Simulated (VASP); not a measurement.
# ZrTi in VASP: notebook

Runs on ZrTi. Level: PBEsol. Tasks: single point.

Program: VASP 6.6.1. These are calculated values, not measurements. Logs are shortened: lines on timing, memory, paths and dates and some standing lists are left out, and cuts for length are marked.

## (1) The cell of the first run

It takes space group P4/mmm (No. 123, tetragonal). The conventional cell has a = 3.041 Å, b = 3.041 Å, c = 4.480 Å, α = 90.00°, β = 90.00°, γ = 90.00°. Zr (site symmetry 4/mmm) has 4 Zr at 3.04 Å and 8 Ti at 3.10 Å within 4.0 Å. Within 4.0 Å of Ti (site symmetry 4/mmm) lie 4 Ti at 3.04 Å and 8 Zr at 3.10 Å.

## (2) Single point, PBEsol (strained)

INCAR

```
SYSTEM = ZrTi
ALGO     = Normal         ! electronic algorithm
EDIFF    = 1E-6           ! SCF threshold, eV
ENCUT    = 520            ! plane-wave cutoff, eV
GGA      = PS             ! functional
ISIF     = 2              ! what is computed and relaxed
ISMEAR   = 0              ! smearing method
LASPH    = .True.         ! aspherical terms in the spheres
LCHARG   = .False.        ! write CHGCAR
LREAL    = .False.        ! projectors in reciprocal space
LWAVE    = .False.        ! write WAVECAR
NBANDS   = 19             ! bands
NELM     = 100            ! most SCF steps
PREC     = Accurate       ! precision mode
SIGMA    = 0.1            ! smearing width, eV
```

KPOINTS

```
k-points
0
Gamma
  14 14 10
  0 0 0
```

POSCAR

```
ZrTi
1.0
    3.0408584046      0.0000000000      0.0000000000
    0.0000000000      3.0408584046      0.0000000000
    0.0000000000      0.0000000000      4.4796868974
Zr Ti
1 1
Direct
    0.5000000000      0.5000000000      0.5000000000
    0.0000000000      0.0000000000      0.0000000000
```

Potentials or basis: VASP PAW PBE potentials, release 64 (Zr_sv, Ti_sv).

The run is started by

```
cat potpaw_PBE.64/Zr_sv/POTCAR potpaw_PBE.64/Ti_sv/POTCAR > POTCAR
mpirun -np 1 vasp_std > vasp.out
```

OUTCAR:

```text
SYSTEM = ZrTi
   EDIFF = 1E-6
   ENCUT = 520
   GGA = PS
   ISIF = 2
   ISMEAR = 0
   LASPH = .True.
   LREAL = .False.
   NELM = 100
   PREC = Accurate

 ion  position               nearest neighbor table
   1  0.500  0.500  0.500-   2 3.10   2 3.10   2 3.10   2 3.10   2 3.10   2 3.10   2 3.10   2 3.10

   2  0.000  0.000  0.000-   1 3.10   1 3.10   1 3.10   1 3.10   1 3.10   1 3.10   1 3.10   1 3.10

  LATTYP: Found a simple tetragonal cell.
 ALAT       =     3.0408584046
 C/A-ratio  =     1.4731652387

  Lattice vectors:

 A1 = (   3.0408584046,   0.0000000000,   0.0000000000)
 A2 = (   0.0000000000,   3.0408584046,   0.0000000000)
 A3 = (   0.0000000000,   0.0000000000,   4.4796868974)

Analysis of symmetry for initial positions (statically):
=====================================================================
 Subroutine PRICEL returns:
 Original cell was already a primitive cell.

 Routine SETGRP: Setting up the symmetry group for a
 simple tetragonal supercell.

 Subroutine GETGRP returns: Found 16 space group operations
 (whereof 16 operations were pure point group operations)
 out of a pool of 16 trial point group operations.

The static configuration has the point symmetry D_4h.

Analysis of symmetry for dynamics (positions and initial velocities):
=====================================================================
 Subroutine PRICEL returns:
 Original cell was already a primitive cell.

 Routine SETGRP: Setting up the symmetry group for a
 simple tetragonal supercell.

 Subroutine GETGRP returns: Found 16 space group operations
 (whereof 16 operations were pure point group operations)
 out of a pool of 16 trial point group operations.

The dynamic configuration has the point symmetry D_4h.

 Subroutine INISYM returns: Found 16 space group operations
 (whereof 16 operations are pure point group operations),
 and found     1 'primitive' translations

----------------------------------------------------------------------------------------

                                     Primitive cell

  volume of cell :      41.4229

  direct lattice vectors                    reciprocal lattice vectors
     3.040858405  0.000000000  0.000000000     0.328854510  0.000000000  0.000000000
     0.000000000  3.040858405  0.000000000     0.000000000  0.328854510  0.000000000
     0.000000000  0.000000000  4.479686897     0.000000000  0.000000000  0.223229887

  length of vectors
     3.040858405  3.040858405  4.479686897     0.328854510  0.328854510  0.223229887

  position of ions in fractional coordinates (direct lattice)
     0.500000000  0.500000000  0.500000000
     0.000000000  0.000000000  0.000000000

  ion indices of the primitive-cell ions
   primitive index   ion index
                 1           1
                 2           2

----------------------------------------------------------------------------------------

 KPOINTS: k-points

Automatic generation of k-mesh.
 Grid dimensions read from file:
 generate k-points for:   14   14   10

 Generating k-lattice:

  Cartesian coordinates                     Fractional coordinates (reciprocal lattice)
     0.023489608  0.000000000  0.000000000     0.071428571  0.000000000  0.000000000
     0.000000000  0.023489608  0.000000000     0.000000000  0.071428571  0.000000000
     0.000000000  0.000000000  0.022322989     0.000000000  0.000000000  0.100000000

  Length of vectors
     0.023489608  0.023489608  0.022322989

  Shift w.r.t. Gamma in fractional coordinates (k-lattice)
     0.000000000  0.000000000  0.000000000

 Subroutine IBZKPT returns following result:
 ===========================================

 Found    216 irreducible k-points:

 Following reciprocal coordinates:
            Coordinates               Weight
  0.000000  0.000000  0.000000      1.000000
  0.071429  0.000000  0.000000      4.000000
  0.142857  0.000000  0.000000      4.000000
  0.214286  0.000000  0.000000      4.000000
  0.285714  0.000000  0.000000      4.000000
  0.357143  0.000000  0.000000      4.000000
[... 16 lines left out ...]
  0.285714  0.214286  0.000000      8.000000
  0.357143  0.214286  0.000000      8.000000
 [... further k-points ...]
   k-points           NKPTS =    216   k-points in BZ     NKDIM =    216   number of bands    NBANDS=     19
   number of dos      NEDOS =    301   number of ions     NIONS =      2
   total plane-waves  NPLWV =  20736
   dimension x,y,z NGX =    24 NGY =   24 NGZ =   36
   dimension x,y,z NGXF=    48 NGYF=   48 NGZF=   72
   ions per type =               1   1
   NGX,Y,Z   is equivalent  to a cutoff of  13.12, 13.12, 13.36 a.u.
   NGXF,Y,Z  is equivalent  to a cutoff of  26.24, 26.24, 26.72 a.u.
 SYSTEM =  ZrTi
   PREC   = accura    normal or accurate (medium, high low for compatibility)
   ISTART =      0    job   : 0-new  1-cont  2-samecut
   ICHARG =      2    charge: 1-file 2-atom 10-const
   ISPIN  =      1    spin polarized calculation?
   LNONCOLLINEAR =      F non collinear calculations
   LSORBIT =      F    spin-orbit coupling
   LASPH  =      T    aspherical Exc in radial PAW
   ENCUT  =  520.0 eV  38.22 Ry    6.18 a.u.   5.65  5.65  8.33*2*pi/ulx,y,z
   NELM   =    100;   NELMIN=  2; NELMDL= -5     # of ELM steps
   EDIFF  = 0.1E-05   stopping-criterion for ELM
   LREAL  =      F    real-space projection
   EDIFFG = 0.1E-04   stopping-criterion for IOM
   NSW    =      0    number of steps for IOM
   IBRION =     -1    ionic relax: 0-MD 1-quasi-New 2-CG
   NFREE  =      0    steps in history (QN), initial steepest desc. (CG)
   ISIF   =      2    stress and relaxation
   ISYM   =      2    0-nonsym 1-usesym 2-fastsym
   POTIM  = 0.5000    time-step for ionic-motion
   TEBEG  =    0.0;   TEEND  =   0.0 temperature during run
   PSTRESS=    0.0 pullay stress
   NELECT =      24.0000    total number of electrons
   NUPDOWN=      -1.0000    fix difference up-down
   EMIN   =  10.00;   EMAX   =-10.00  energy-range for DOS
   EFERMI =   0.00;   METHOD = LEGACY
   ISMEAR =     0;   SIGMA  =   0.10  broadening in eV -4-tet -1-fermi 0-gaus
   EFERMI_NEDOS =   21; number of points for ismear=-14 and -15
   IALGO  =     38    algorithm
   IMIX   =      4    mixing-type and parameters
     AMIX     =   0.40;   BMIX     =  1.00
     AMIX_MAG =   1.60;   BMIX_MAG =  1.00
  volume/ion in A,a.u.               =      20.71       139.77
  Fermi-wavevector in a.u.,A,eV,Ry     =   1.364788  2.579076 25.342845  1.862647
  Thomas-Fermi vector in A             =   2.491073
   LORBIT       =      0    0 simple, 1 ext, 2 COOP (PROOUT), +10 PAW based schemes
   GGA     = PS    functional components
   LHFCALC =     F    Hartree Fock is set to
   AEXX    =    0.0000 exact exchange contribution
   IVDW    =     0    specifies the selected vdW correction
   LEPSILON=     F    determine dielectric tensor
   LRPA    =     F    only Hartree local field effects (RPA)
 non-spin polarized calculation
 Gauss-broadening in eV      SIGMA  =   0.10
  energy-cutoff  :      520.00
  volume of cell :       41.42
 maximum number of plane-waves:      1136
 NGX is ok and might be reduce to    24
   NGX = 11   NGY = 11   NGZ = 17

 number of electron      24.0000002 magnetization

 Free energy of the ion-electron system (eV)
  ---------------------------------------------------
  ext. energy  EPLUGINS =         0.00000000
  ---------------------------------------------------
  free energy    TOTEN  =       -17.19936881 eV

  energy without entropy =      -17.18063094  energy(sigma->0) =      -17.18999988

 E-fermi :   8.2462     XC(G=0): -11.2991

 val. band max:        8.2438941506   @ k =   0.2857   0.2857   0.4000
 cond. band min:       8.2475919385   @ k =   0.5000   0.1429   0.0000
 fundamental gap:      0.0036977880
 Fermi energy:         8.2461835924

 k-point     1 :       0.0000    0.0000    0.0000
  band No.  band energies     occupation
      1     -48.4379      2.00000
      2     -40.0966      2.00000
      3     -24.7916      2.00000
      4     -24.6501      2.00000
      5     -24.6501      2.00000
      6     -18.1504      2.00000
[... 11 lines left out ...]
     18      13.0573      0.00000
     19      13.0573      0.00000

 k-point     2 :       0.0714    0.0000    0.0000
  band No.  band energies     occupation
      1     -48.4367      2.00000
      2     -40.0923      2.00000
      3     -24.7898      2.00000
      4     -24.6617      2.00000
      5     -24.6490      2.00000
      6     -18.1467      2.00000
[... 11 lines left out ...]
     18      13.0249      0.00000
     19      13.2466      0.00000

 k-point     3 :       0.1429    0.0000    0.0000
  band No.  band energies     occupation
      1     -48.4333      2.00000
      2     -40.0803      2.00000
      3     -24.7847      2.00000
      4     -24.6943      2.00000
      5     -24.6460      2.00000
      6     -18.1362      2.00000
[... 11 lines left out ...]
     18      12.7206      0.00000
     19      12.9294      0.00000

 k-point     4 :       0.2143    0.0000    0.0000
  band No.  band energies     occupation
      1     -48.4285      2.00000
      2     -40.0628      2.00000
      3     -24.7774      2.00000
      4     -24.7411      2.00000
      5     -24.6418      2.00000
      6     -18.1211      2.00000
[... 11 lines left out ...]
     18      12.0972      0.00000
     19      12.7777      0.00000

 k-point     5 :       0.2857    0.0000    0.0000
  band No.  band energies     occupation
      1     -48.4230      2.00000
      2     -40.0434      2.00000
      3     -24.7926      2.00000
      4     -24.7692      2.00000
      5     -24.6370      2.00000
      6     -18.2853      2.00000
[... 11 lines left out ...]
     18      11.5182      0.00000
     19      12.5843      0.00000
[... 334 lines left out ...]
      2     -39.9931      2.00000
      3     -24.8771      2.00000
      4     -24.7501      2.00000
      5     -24.6723      2.00000
      6     -18.5757      2.00000
[... 11 lines left out ...]
     18      12.1712      0.00000
     19      12.3527      0.00000

 k-point    22 :       0.2143    0.2143    0.0000
  band No.  band energies     occupation
      1     -48.4192      2.00000
      2     -40.0293      2.00000
      3     -24.7648      2.00000
      4     -24.7334      2.00000
      5     -24.7311      2.00000
      6     -18.0880      2.00000
[... 11 lines left out ...]
     18      11.3298      0.00000
     19      12.6970      0.00000

 k-point    23 :       0.2857    0.2143    0.0000
  band No.  band energies     occupation
      1     -48.4138      2.00000
      2     -40.0099      2.00000
      3     -24.7836      2.00000
      4     -24.7575      2.00000
      5     -24.7272      2.00000
      6     -18.2441      2.00000
[... 11 lines left out ...]
     18      11.4682      0.00000
     19      12.6079      0.00000

 k-point    24 :       0.3571    0.2143    0.0000
  band No.  band energies     occupation
      1     -48.4090      2.00000
      2     -39.9924      2.00000
      3     -24.8294      2.00000
      4     -24.7510      2.00000
      5     -24.7227      2.00000
      6     -18.4034      2.00000
[... 11 lines left out ...]
     18      11.9525      0.00000
     19      12.4639      0.00000

 [... further k-points ...]
[... 5 lines left out ...]
  --------------------------------------------------------------------------------------
  -------------------------------------------------------------------------------------
  Total       -1.2480112     -1.2480112     -1.9158456      0.0000000      0.0000000     -0.0000000
  in kB      -48.2713019    -48.2713019    -74.1021866      0.0000000      0.0000000     -0.0000000
  external PRESSURE =     -56.8815968 kB  Pullay stress =       0.0000000 kB

 VOLUME and BASIS-vectors are now :
 -----------------------------------------------------------------------------
  energy-cutoff  :      520.00
  volume of cell :       41.42
      direct lattice vectors                 reciprocal lattice vectors
     3.040858405  0.000000000  0.000000000     0.328854510  0.000000000  0.000000000
     0.000000000  3.040858405  0.000000000     0.000000000  0.328854510  0.000000000
     0.000000000  0.000000000  4.479686897     0.000000000  0.000000000  0.223229887

 POSITION                                       TOTAL-FORCE (eV/Angst)
 -----------------------------------------------------------------------------------
      1.52043      1.52043      2.23984         0.000000      0.000000      0.000000
      0.00000      0.00000      0.00000         0.000000      0.000000      0.000000
 -----------------------------------------------------------------------------------
    total drift:                                0.000000      0.000000     -0.000000

  FREE ENERGIE OF THE ION-ELECTRON SYSTEM (eV)
  ---------------------------------------------------
  free  energy   TOTEN  =       -17.1993688122 eV

  energy  without entropy=      -17.1806309443  energy(sigma->0) =      -17.18999988
```

Run time: 84 s. Hardware: 1 thread of AMD EPYC 9R45 (Zen 5), shared host; peak memory 0.26 GiB.

Results:

| Property | Result |
| --- | --- |
| Free energy | -17.1994 eV |
| Pressure | -5.7 GPa |
| Band gap on the k mesh | zero (bands 12 and 13 overlap by 1.31 eV) |

Levels at points of the mesh, in eV from the Fermi level:
```tsv
k point	band 8	band 9	band 10	band 11	band 12	band 13	band 14	band 15	band 16	band 17
(0.00, 0.00, 0.00)	-26.01	-5.73	-2.73	-1.88	0.63	0.94	0.94	2.40	2.40	2.42
(0.50, 0.00, 0.00)	-25.93	-2.17	-1.64	-0.85	-0.25	-0.17	-0.03	1.41	1.91	2.43
(0.50, 0.50, 0.00)	-26.22	-3.13	-2.29	-1.88	-1.88	2.99	2.99	3.22	3.24	4.21
(0.00, 0.00, 0.50)	-26.01	-3.77	-3.49	-1.04	-0.56	0.70	1.21	1.68	1.68	2.49
(0.50, 0.00, 0.50)	-25.93	-3.02	-2.45	0.45	0.60	0.66	0.87	0.89	1.19	3.30
(0.50, 0.50, 0.50)	-26.24	-2.27	-1.18	-0.68	-0.68	-0.10	-0.10	1.43	3.04	3.22
```

Caveat: the cell differs from its parent crystal (strained); the cell stands under tension; the PAW data sets were made with another functional, which shifts forces and pressure a little.

## (3) Single point, PBEsol (one atom moved)

INCAR

```
SYSTEM = ZrTi
PREC = Accurate ; ENCUT = 520
EDIFF = 1E-6 ; ISMEAR = 0
SIGMA = 0.1 ; LREAL = .False.
LASPH = .True. ; NELM = 100
ALGO = Normal ; ISIF = 2
LWAVE = .False. ; LCHARG = .False.
GGA = PS ; NBANDS = 19
```

KPOINTS

```
Automatic mesh
0
Gamma
  12 12 10
  0 0 0
```

POSCAR

```
ZrTi
1.0
    3.1119350000      0.0000000000      0.0000000000
    0.0000000000      3.1119350000      0.0000000000
    0.0000000000      0.0000000000      4.1977650000
Zr Ti
1 1
Direct
    0.5289209126      0.5000000000      0.5000000000
    0.0000000000      0.0000000000      0.0000000000
```

Potentials or basis: VASP PAW PBE potentials, release 64 (Zr_sv, Ti_sv).

The run is started by

```
cat potpaw_PBE.64/Zr_sv/POTCAR potpaw_PBE.64/Ti_sv/POTCAR > POTCAR
mpirun -np 1 vasp_std > vasp.out
```

It took 98 s on 1 thread of AMD EPYC 9R45 (Zen 5), shared host; peak memory 0.31 GiB.

The run converged. Its results:

```yaml
Free_energy: -17.2306 eV
Pressure: -4.1 GPa
Largest_force: 0.236 eV/Å
Band_gap_on_the_k_mesh: zero (bands 12 and 13 overlap by 1.33 eV)
```

Forces in eV/Å, atoms in the order of the input:
```
Zr  -0.236  0.000  0.000
Ti   0.236  0.000  0.000
```

Stress tensor (GPa, compression positive):
```
-4.25  0.00  0.00
 0.00 -4.37  0.00
 0.00  0.00 -3.65
```

Levels at points of the mesh, in eV from the Fermi level:
```
           k point  band 8  band 9  band 10  band 11  band 12  band 13  band 14  band 15  band 16  band 17
(0.00, 0.00, 0.00)  -26.02   -5.77    -2.76    -2.03     0.71     0.74     1.13     2.17     2.93     3.44
(0.50, 0.00, 0.00)  -25.97   -2.35    -1.76    -0.49    -0.36     0.04     0.12     1.32     1.76     2.24
(0.00, 0.50, 0.00)  -25.97   -2.34    -1.77    -0.47    -0.19    -0.11    -0.01     1.37     1.82     2.27
(0.50, 0.50, 0.00)  -26.21   -3.18    -2.40    -1.86    -1.86     2.59     2.60     3.09     3.40     4.62
(0.00, 0.00, 0.50)  -26.03   -3.62    -3.24    -0.93    -0.52     1.06     1.54     1.54     2.01     2.32
(0.50, 0.00, 0.50)  -25.96   -3.05    -2.51     0.47     0.52     0.64     0.85     1.04     1.33     3.19
(0.00, 0.50, 0.50)  -25.96   -3.05    -2.50     0.49     0.54     0.71     0.77     1.17     1.19     3.18
(0.50, 0.50, 0.50)  -26.25   -2.10    -1.08    -0.84    -0.74    -0.12    -0.09     1.63     3.09     3.40
```

Caveat: the cell differs from its parent crystal (one atom moved); the cell stands under tension; the PAW data sets were made with another functional, which shifts forces and pressure a little.
